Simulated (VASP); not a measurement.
# TaRu3 in VASP: work function with PBE

Aim: the work function of TaRu3 with PBE.

Everything below comes from runs of VASP 6.6.1. Logs are shortened: lines on timing, memory, paths and dates and some standing lists are left out, and cuts for length are marked.

**1. The cell of the first run**

The cell holds a slab with vacuum, 12 atoms: a = 3.878 Å, b = 3.878 Å, c = 24.694 Å, α = 90.00°, β = 90.00°, γ = 90.00°.

**2. Work function, PBE (the (1 0 0) slab of TaRu3, cut from the database cell, not relaxed)**

File INCAR:

```
ALGO = Normal ; DIPOL = 0.5 0.5 0.500
EDIFF = 1E-7 ; ENCUT = 520
GGA = PE ; IDIPOL = 3
ISIF = 2 ; ISMEAR = 0
LASPH = True ; LCHARG = True
LDIPOL = True ; LELF = True
LREAL = False ; LVACPOTAV = True
LVHAR = True ; LWAVE = False
NELM = 80 ; PREC = Accurate
SIGMA = 0.05
```

File KPOINTS:

```
k-points
0
Gamma
  7 7 1
```

File POSCAR:

```
TaRu3
1.0
    3.8775086233      0.0000000000      0.0000000000
    0.0000000000      3.8775086233      0.0000000000
    0.0000000000      0.0000000000     24.6937715582
Ta Ru
3 9
Direct
    0.5000000000      0.5000000000      0.3037203119
    0.5000000000      0.5000000000      0.4607440624
    0.5000000000      0.5000000000      0.6177678129
    0.0000000000      0.0000000000      0.3037203119
    0.5000000000      0.0000000000      0.3822321871
    0.0000000000      0.5000000000      0.3822321871
    0.0000000000      0.0000000000      0.4607440624
    0.5000000000      0.0000000000      0.5392559376
    0.0000000000      0.5000000000      0.5392559376
    0.0000000000      0.0000000000      0.6177678129
    0.5000000000      0.0000000000      0.6962796881
    0.0000000000      0.5000000000      0.6962796881
```

Potentials or basis: VASP PAW PBE potentials, release 64 (Ta_pv, Ru_pv).

On the command line:

```bash
> cat potpaw_PBE.64/Ta_pv/POTCAR potpaw_PBE.64/Ru_pv/POTCAR > POTCAR
> mpirun -np 1 vasp_std > vasp.out
```

OUTCAR:

```text
EDIFF = 1E-7
   ENCUT = 520
   GGA = PE
   ISIF = 2
   ISMEAR = 0
   LASPH = True
   LREAL = False
   NELM = 80
   PREC = Accurate

 ion  position               nearest neighbor table
   1  0.500  0.500  0.304-   5 2.74   6 2.74   5 2.74   6 2.74   4 2.74   4 2.74   4 2.74   4 2.74

   2  0.500  0.500  0.461-   8 2.74   9 2.74   8 2.74   9 2.74   7 2.74   7 2.74   7 2.74   7 2.74
                             6 2.74   5 2.74   6 2.74   5 2.74
   3  0.500  0.500  0.618-  11 2.74  12 2.74  11 2.74  12 2.74  10 2.74  10 2.74  10 2.74  10 2.74
                             9 2.74   8 2.74   9 2.74   8 2.74
   4  0.000  0.000  0.304-   5 2.74   6 2.74   6 2.74   5 2.74   1 2.74   1 2.74   1 2.74   1 2.74

   5  0.500  0.000  0.382-   1 2.74   4 2.74   1 2.74   4 2.74   6 2.74   6 2.74   6 2.74   6 2.74
                             2 2.74   2 2.74   7 2.74   7 2.74
   6  0.000  0.500  0.382-   1 2.74   4 2.74   4 2.74   1 2.74   5 2.74   5 2.74   5 2.74   5 2.74
                             2 2.74   2 2.74   7 2.74   7 2.74
   7  0.000  0.000  0.461-   8 2.74   9 2.74   9 2.74   8 2.74   2 2.74   2 2.74   2 2.74   2 2.74
                             5 2.74   5 2.74   6 2.74   6 2.74
   8  0.500  0.000  0.539-   2 2.74   7 2.74   2 2.74   7 2.74   9 2.74   9 2.74   9 2.74   9 2.74
                             3 2.74   3 2.74  10 2.74  10 2.74
   9  0.000  0.500  0.539-   2 2.74   7 2.74   7 2.74   2 2.74   8 2.74   8 2.74   8 2.74   8 2.74
                             3 2.74   3 2.74  10 2.74  10 2.74
  10  0.000  0.000  0.618-  11 2.74  12 2.74  12 2.74  11 2.74   3 2.74   3 2.74   3 2.74   3 2.74
                             8 2.74   8 2.74   9 2.74   9 2.74
  11  0.500  0.000  0.696-   3 2.74  10 2.74   3 2.74  10 2.74  12 2.74  12 2.74  12 2.74  12 2.74

  12  0.000  0.500  0.696-   3 2.74  10 2.74  10 2.74   3 2.74  11 2.74  11 2.74  11 2.74  11 2.74

  LATTYP: Found a simple tetragonal cell.
 ALAT       =     3.8775086233
 C/A-ratio  =     6.3684633504

  Lattice vectors:

 A1 = (   3.8775086233,   0.0000000000,   0.0000000000)
 A2 = (   0.0000000000,   3.8775086233,   0.0000000000)
 A3 = (   0.0000000000,   0.0000000000,  24.6937715582)

Analysis of symmetry for initial positions (statically):
=====================================================================
 Subroutine PRICEL returns:
 Original cell was already a primitive cell.

 Routine SETGRP: Setting up the symmetry group for a
 simple tetragonal supercell.

 Subroutine GETGRP returns: Found  8 space group operations
 (whereof  8 operations were pure point group operations)
 out of a pool of 16 trial point group operations.

The static configuration has the point symmetry C_4v.

Analysis of symmetry for dynamics (positions and initial velocities):
=====================================================================
 Subroutine PRICEL returns:
 Original cell was already a primitive cell.

 Routine SETGRP: Setting up the symmetry group for a
 simple tetragonal supercell.

 Subroutine GETGRP returns: Found  8 space group operations
 (whereof  8 operations were pure point group operations)
 out of a pool of 16 trial point group operations.

The dynamic configuration has the point symmetry C_4v.

 Subroutine INISYM returns: Found  8 space group operations
 (whereof  8 operations are pure point group operations),
 and found     1 'primitive' translations

----------------------------------------------------------------------------------------

                                     Primitive cell

  volume of cell :     371.2727

  direct lattice vectors                    reciprocal lattice vectors
     3.877508623  0.000000000  0.000000000     0.257897557  0.000000000  0.000000000
     0.000000000  3.877508623  0.000000000     0.000000000  0.257897557  0.000000000
     0.000000000  0.000000000 24.693771558     0.000000000  0.000000000  0.040496042

  length of vectors
     3.877508623  3.877508623 24.693771558     0.257897557  0.257897557  0.040496042

  position of ions in fractional coordinates (direct lattice)
     0.500000000  0.500000000  0.303720312
     0.500000000  0.500000000  0.460744062
     0.500000000  0.500000000  0.617767813
     0.000000000  0.000000000  0.303720312
     0.500000000  0.000000000  0.382232187
     0.000000000  0.500000000  0.382232187
     0.000000000  0.000000000  0.460744062
     0.500000000  0.000000000  0.539255938
     0.000000000  0.500000000  0.539255938
     0.000000000  0.000000000  0.617767813
[... 40 lines left out ...]
 ===========================================

 Found     10 irreducible k-points:

 Following reciprocal coordinates:
            Coordinates               Weight
  0.000000  0.000000  0.000000      1.000000
  0.142857  0.000000  0.000000      4.000000
  0.285714  0.000000  0.000000      4.000000
  0.428571  0.000000  0.000000      4.000000
  0.142857  0.142857  0.000000      4.000000
  0.285714  0.142857  0.000000      8.000000
  0.428571  0.142857  0.000000      8.000000
  0.285714  0.285714  0.000000      4.000000
  0.428571  0.285714  0.000000      8.000000
  0.428571  0.428571  0.000000      4.000000
   k-points           NKPTS =     10   k-points in BZ     NKDIM =     10   number of bands    NBANDS=     95
   number of dos      NEDOS =    301   number of ions     NIONS =     12
   total plane-waves  NPLWV = 172800
   dimension x,y,z NGX =    30 NGY =   30 NGZ =  192
   dimension x,y,z NGXF=    60 NGYF=   60 NGZF=  384
   ions per type =               3   9
   NGX,Y,Z   is equivalent  to a cutoff of  12.86, 12.86, 12.93 a.u.
   NGXF,Y,Z  is equivalent  to a cutoff of  25.72, 25.72, 25.85 a.u.
 SYSTEM =  unknown system
   PREC   = accura    normal or accurate (medium, high low for compatibility)
   ISTART =      0    job   : 0-new  1-cont  2-samecut
   ICHARG =      2    charge: 1-file 2-atom 10-const
   ISPIN  =      1    spin polarized calculation?
   LNONCOLLINEAR =      F non collinear calculations
   LSORBIT =      F    spin-orbit coupling
   LASPH  =      T    aspherical Exc in radial PAW
   ENCUT  =  520.0 eV  38.22 Ry    6.18 a.u.   7.21  7.21 45.91*2*pi/ulx,y,z
   NELM   =     80;   NELMIN=  2; NELMDL= -5     # of ELM steps
   EDIFF  = 0.1E-06   stopping-criterion for ELM
   LREAL  =      F    real-space projection
   EDIFFG = 0.1E-05   stopping-criterion for IOM
   NSW    =      0    number of steps for IOM
   IBRION =     -1    ionic relax: 0-MD 1-quasi-New 2-CG
   NFREE  =      0    steps in history (QN), initial steepest desc. (CG)
   ISIF   =      2    stress and relaxation
   ISYM   =      2    0-nonsym 1-usesym 2-fastsym
   POTIM  = 0.5000    time-step for ionic-motion
   TEBEG  =    0.0;   TEEND  =   0.0 temperature during run
   PSTRESS=    0.0 pullay stress
   NELECT =     159.0000    total number of electrons
   NUPDOWN=      -1.0000    fix difference up-down
   EMIN   =  10.00;   EMAX   =-10.00  energy-range for DOS
   EFERMI =   0.00;   METHOD = LEGACY
   ISMEAR =     0;   SIGMA  =   0.05  broadening in eV -4-tet -1-fermi 0-gaus
   EFERMI_NEDOS =   21; number of points for ismear=-14 and -15
   IALGO  =     38    algorithm
   IMIX   =      4    mixing-type and parameters
     AMIX     =   0.40;   BMIX     =  1.00
     AMIX_MAG =   1.60;   BMIX_MAG =  1.00
  volume/ion in A,a.u.               =      30.94       208.79
  Fermi-wavevector in a.u.,A,eV,Ry     =   1.233984  2.331892 20.717818  1.522717
  Thomas-Fermi vector in A             =   2.368692
   LORBIT       =      0    0 simple, 1 ext, 2 COOP (PROOUT), +10 PAW based schemes
   GGA     = PE    functional components
   LHFCALC =     F    Hartree Fock is set to
   AEXX    =    0.0000 exact exchange contribution
   IVDW    =     0    specifies the selected vdW correction
   LEPSILON=     F    determine dielectric tensor
   LRPA    =     F    only Hartree local field effects (RPA)
 non-spin polarized calculation
 Gauss-broadening in eV      SIGMA  =   0.05
  energy-cutoff  :      520.00
  volume of cell :      371.27
 maximum number of plane-waves:     10014
 NGX is ok and might be reduce to    30
   NGX = 15   NGY = 15   NGZ = 91

 dipolmoment           0.000000      0.000000      0.000243 electrons x Angstroem

 number of electron     159.0000029 magnetization

 dipolmoment           0.000000      0.000000     -0.008226 electrons x Angstroem

 Free energy of the ion-electron system (eV)
  ---------------------------------------------------
  ext. energy  EPLUGINS =         0.00000000
  ---------------------------------------------------
  free energy    TOTEN  =      -115.27026651 eV

  energy without entropy =     -115.24017502  energy(sigma->0) =     -115.25522077

 E-fermi :   2.5897     XC(G=0):  -7.3438

 val. band max:        2.5824988586   @ k =   0.2857   0.0000   0.0000
 cond. band min:       2.5967553717   @ k =   0.2857   0.1429   0.0000
 fundamental gap:      0.0142565131
 Fermi energy:         2.5897411144

 k-point     1 :       0.0000    0.0000    0.0000
  band No.  band energies     occupation
      1     -40.1795      2.00000
      2     -40.1795      2.00000
      3     -40.1706      2.00000
      4     -40.1072      2.00000
      5     -40.1072      2.00000
      6     -40.0600      2.00000
[... 929 lines left out ...]
     90       4.6674      0.00000
     91       4.8452      0.00000
 [bands above 91 left out]

------------------------ aborting loop because EDIFF is reached ----------------------------------------

  FORCE on cell =-STRESS in cart. coord.  units (eV):
  Direction    XX          YY          ZZ          XY          YZ          ZX
  --------------------------------------------------------------------------------------
  -------------------------------------------------------------------------------------
  Total       -6.0016321     -6.0016321     -2.0945190      0.0000000      0.0000000      0.0000000
  in kB      -25.8992378    -25.8992378     -9.0386157      0.0000000      0.0000000      0.0000000
  external PRESSURE =     -20.2790304 kB  Pullay stress =       0.0000000 kB

 VOLUME and BASIS-vectors are now :
 -----------------------------------------------------------------------------
  energy-cutoff  :      520.00
  volume of cell :      371.27
      direct lattice vectors                 reciprocal lattice vectors
     3.877508623  0.000000000  0.000000000     0.257897557  0.000000000  0.000000000
     0.000000000  3.877508623  0.000000000     0.000000000  0.257897557  0.000000000
     0.000000000  0.000000000 24.693771558     0.000000000  0.000000000  0.040496042

 POSITION                                       TOTAL-FORCE (eV/Angst)
 -----------------------------------------------------------------------------------
      1.93875      1.93875      7.50000        -0.000000      0.000000      1.198635
      1.93875      1.93875     11.37751         0.000000      0.000000      0.025561
      1.93875      1.93875     15.25502        -0.000000     -0.000000      0.577223
      0.00000      0.00000      7.50000         0.000000      0.000000     -0.497227
      1.93875      0.00000      9.43875         0.000000     -0.000000     -0.483049
      0.00000      1.93875      9.43875         0.000000      0.000000     -0.483049
      0.00000      0.00000     11.37751         0.000000      0.000000     -0.074470
      1.93875      0.00000     13.31626         0.000000      0.000000      0.102178
      0.00000      1.93875     13.31626         0.000000     -0.000000      0.102178
      0.00000      0.00000     15.25502         0.000000      0.000000      0.525775
      1.93875      0.00000     17.19377         0.000000      0.000000     -0.496879
      0.00000      1.93875     17.19377         0.000000     -0.000000     -0.496879
 -----------------------------------------------------------------------------------
    total drift:                                0.000000      0.000000      0.000078

  FREE ENERGIE OF THE ION-ELECTRON SYSTEM (eV)
  ---------------------------------------------------
  free  energy   TOTEN  =      -115.2702665148 eV

  energy  without entropy=     -115.2401750156  energy(sigma->0) =     -115.25522077

 vacuum level on the upper side and lower side of the slab         7.227         7.326
```

It took 14 min on 1 thread of AMD EPYC 7R13 (Zen 3), shared host; peak memory 0.54 GiB.

What came out:

```yaml
Free_energy: -115.2703 eV
Largest_force: 1.199 eV/Å
Band_gap_on_the_k_mesh: none (metal or under the smearing width)
Work_function_of_the_upper_face: 4.64 eV
Work_function_of_the_lower_face: 4.74 eV
```

Forces in eV/Å, atoms in the order of the input:
```
Ta   0.000  0.000  1.199
Ta   0.000  0.000  0.026
Ta   0.000  0.000  0.577
Ru   0.000  0.000 -0.497
Ru   0.000  0.000 -0.483
Ru   0.000  0.000 -0.483
Ru   0.000  0.000 -0.074
Ru   0.000  0.000  0.102
Ru   0.000  0.000  0.102
Ru   0.000  0.000  0.526
Ru   0.000  0.000 -0.497
Ru   0.000  0.000 -0.497
```

Spin-orbit coupling is left out, which matters for the levels of Ta.
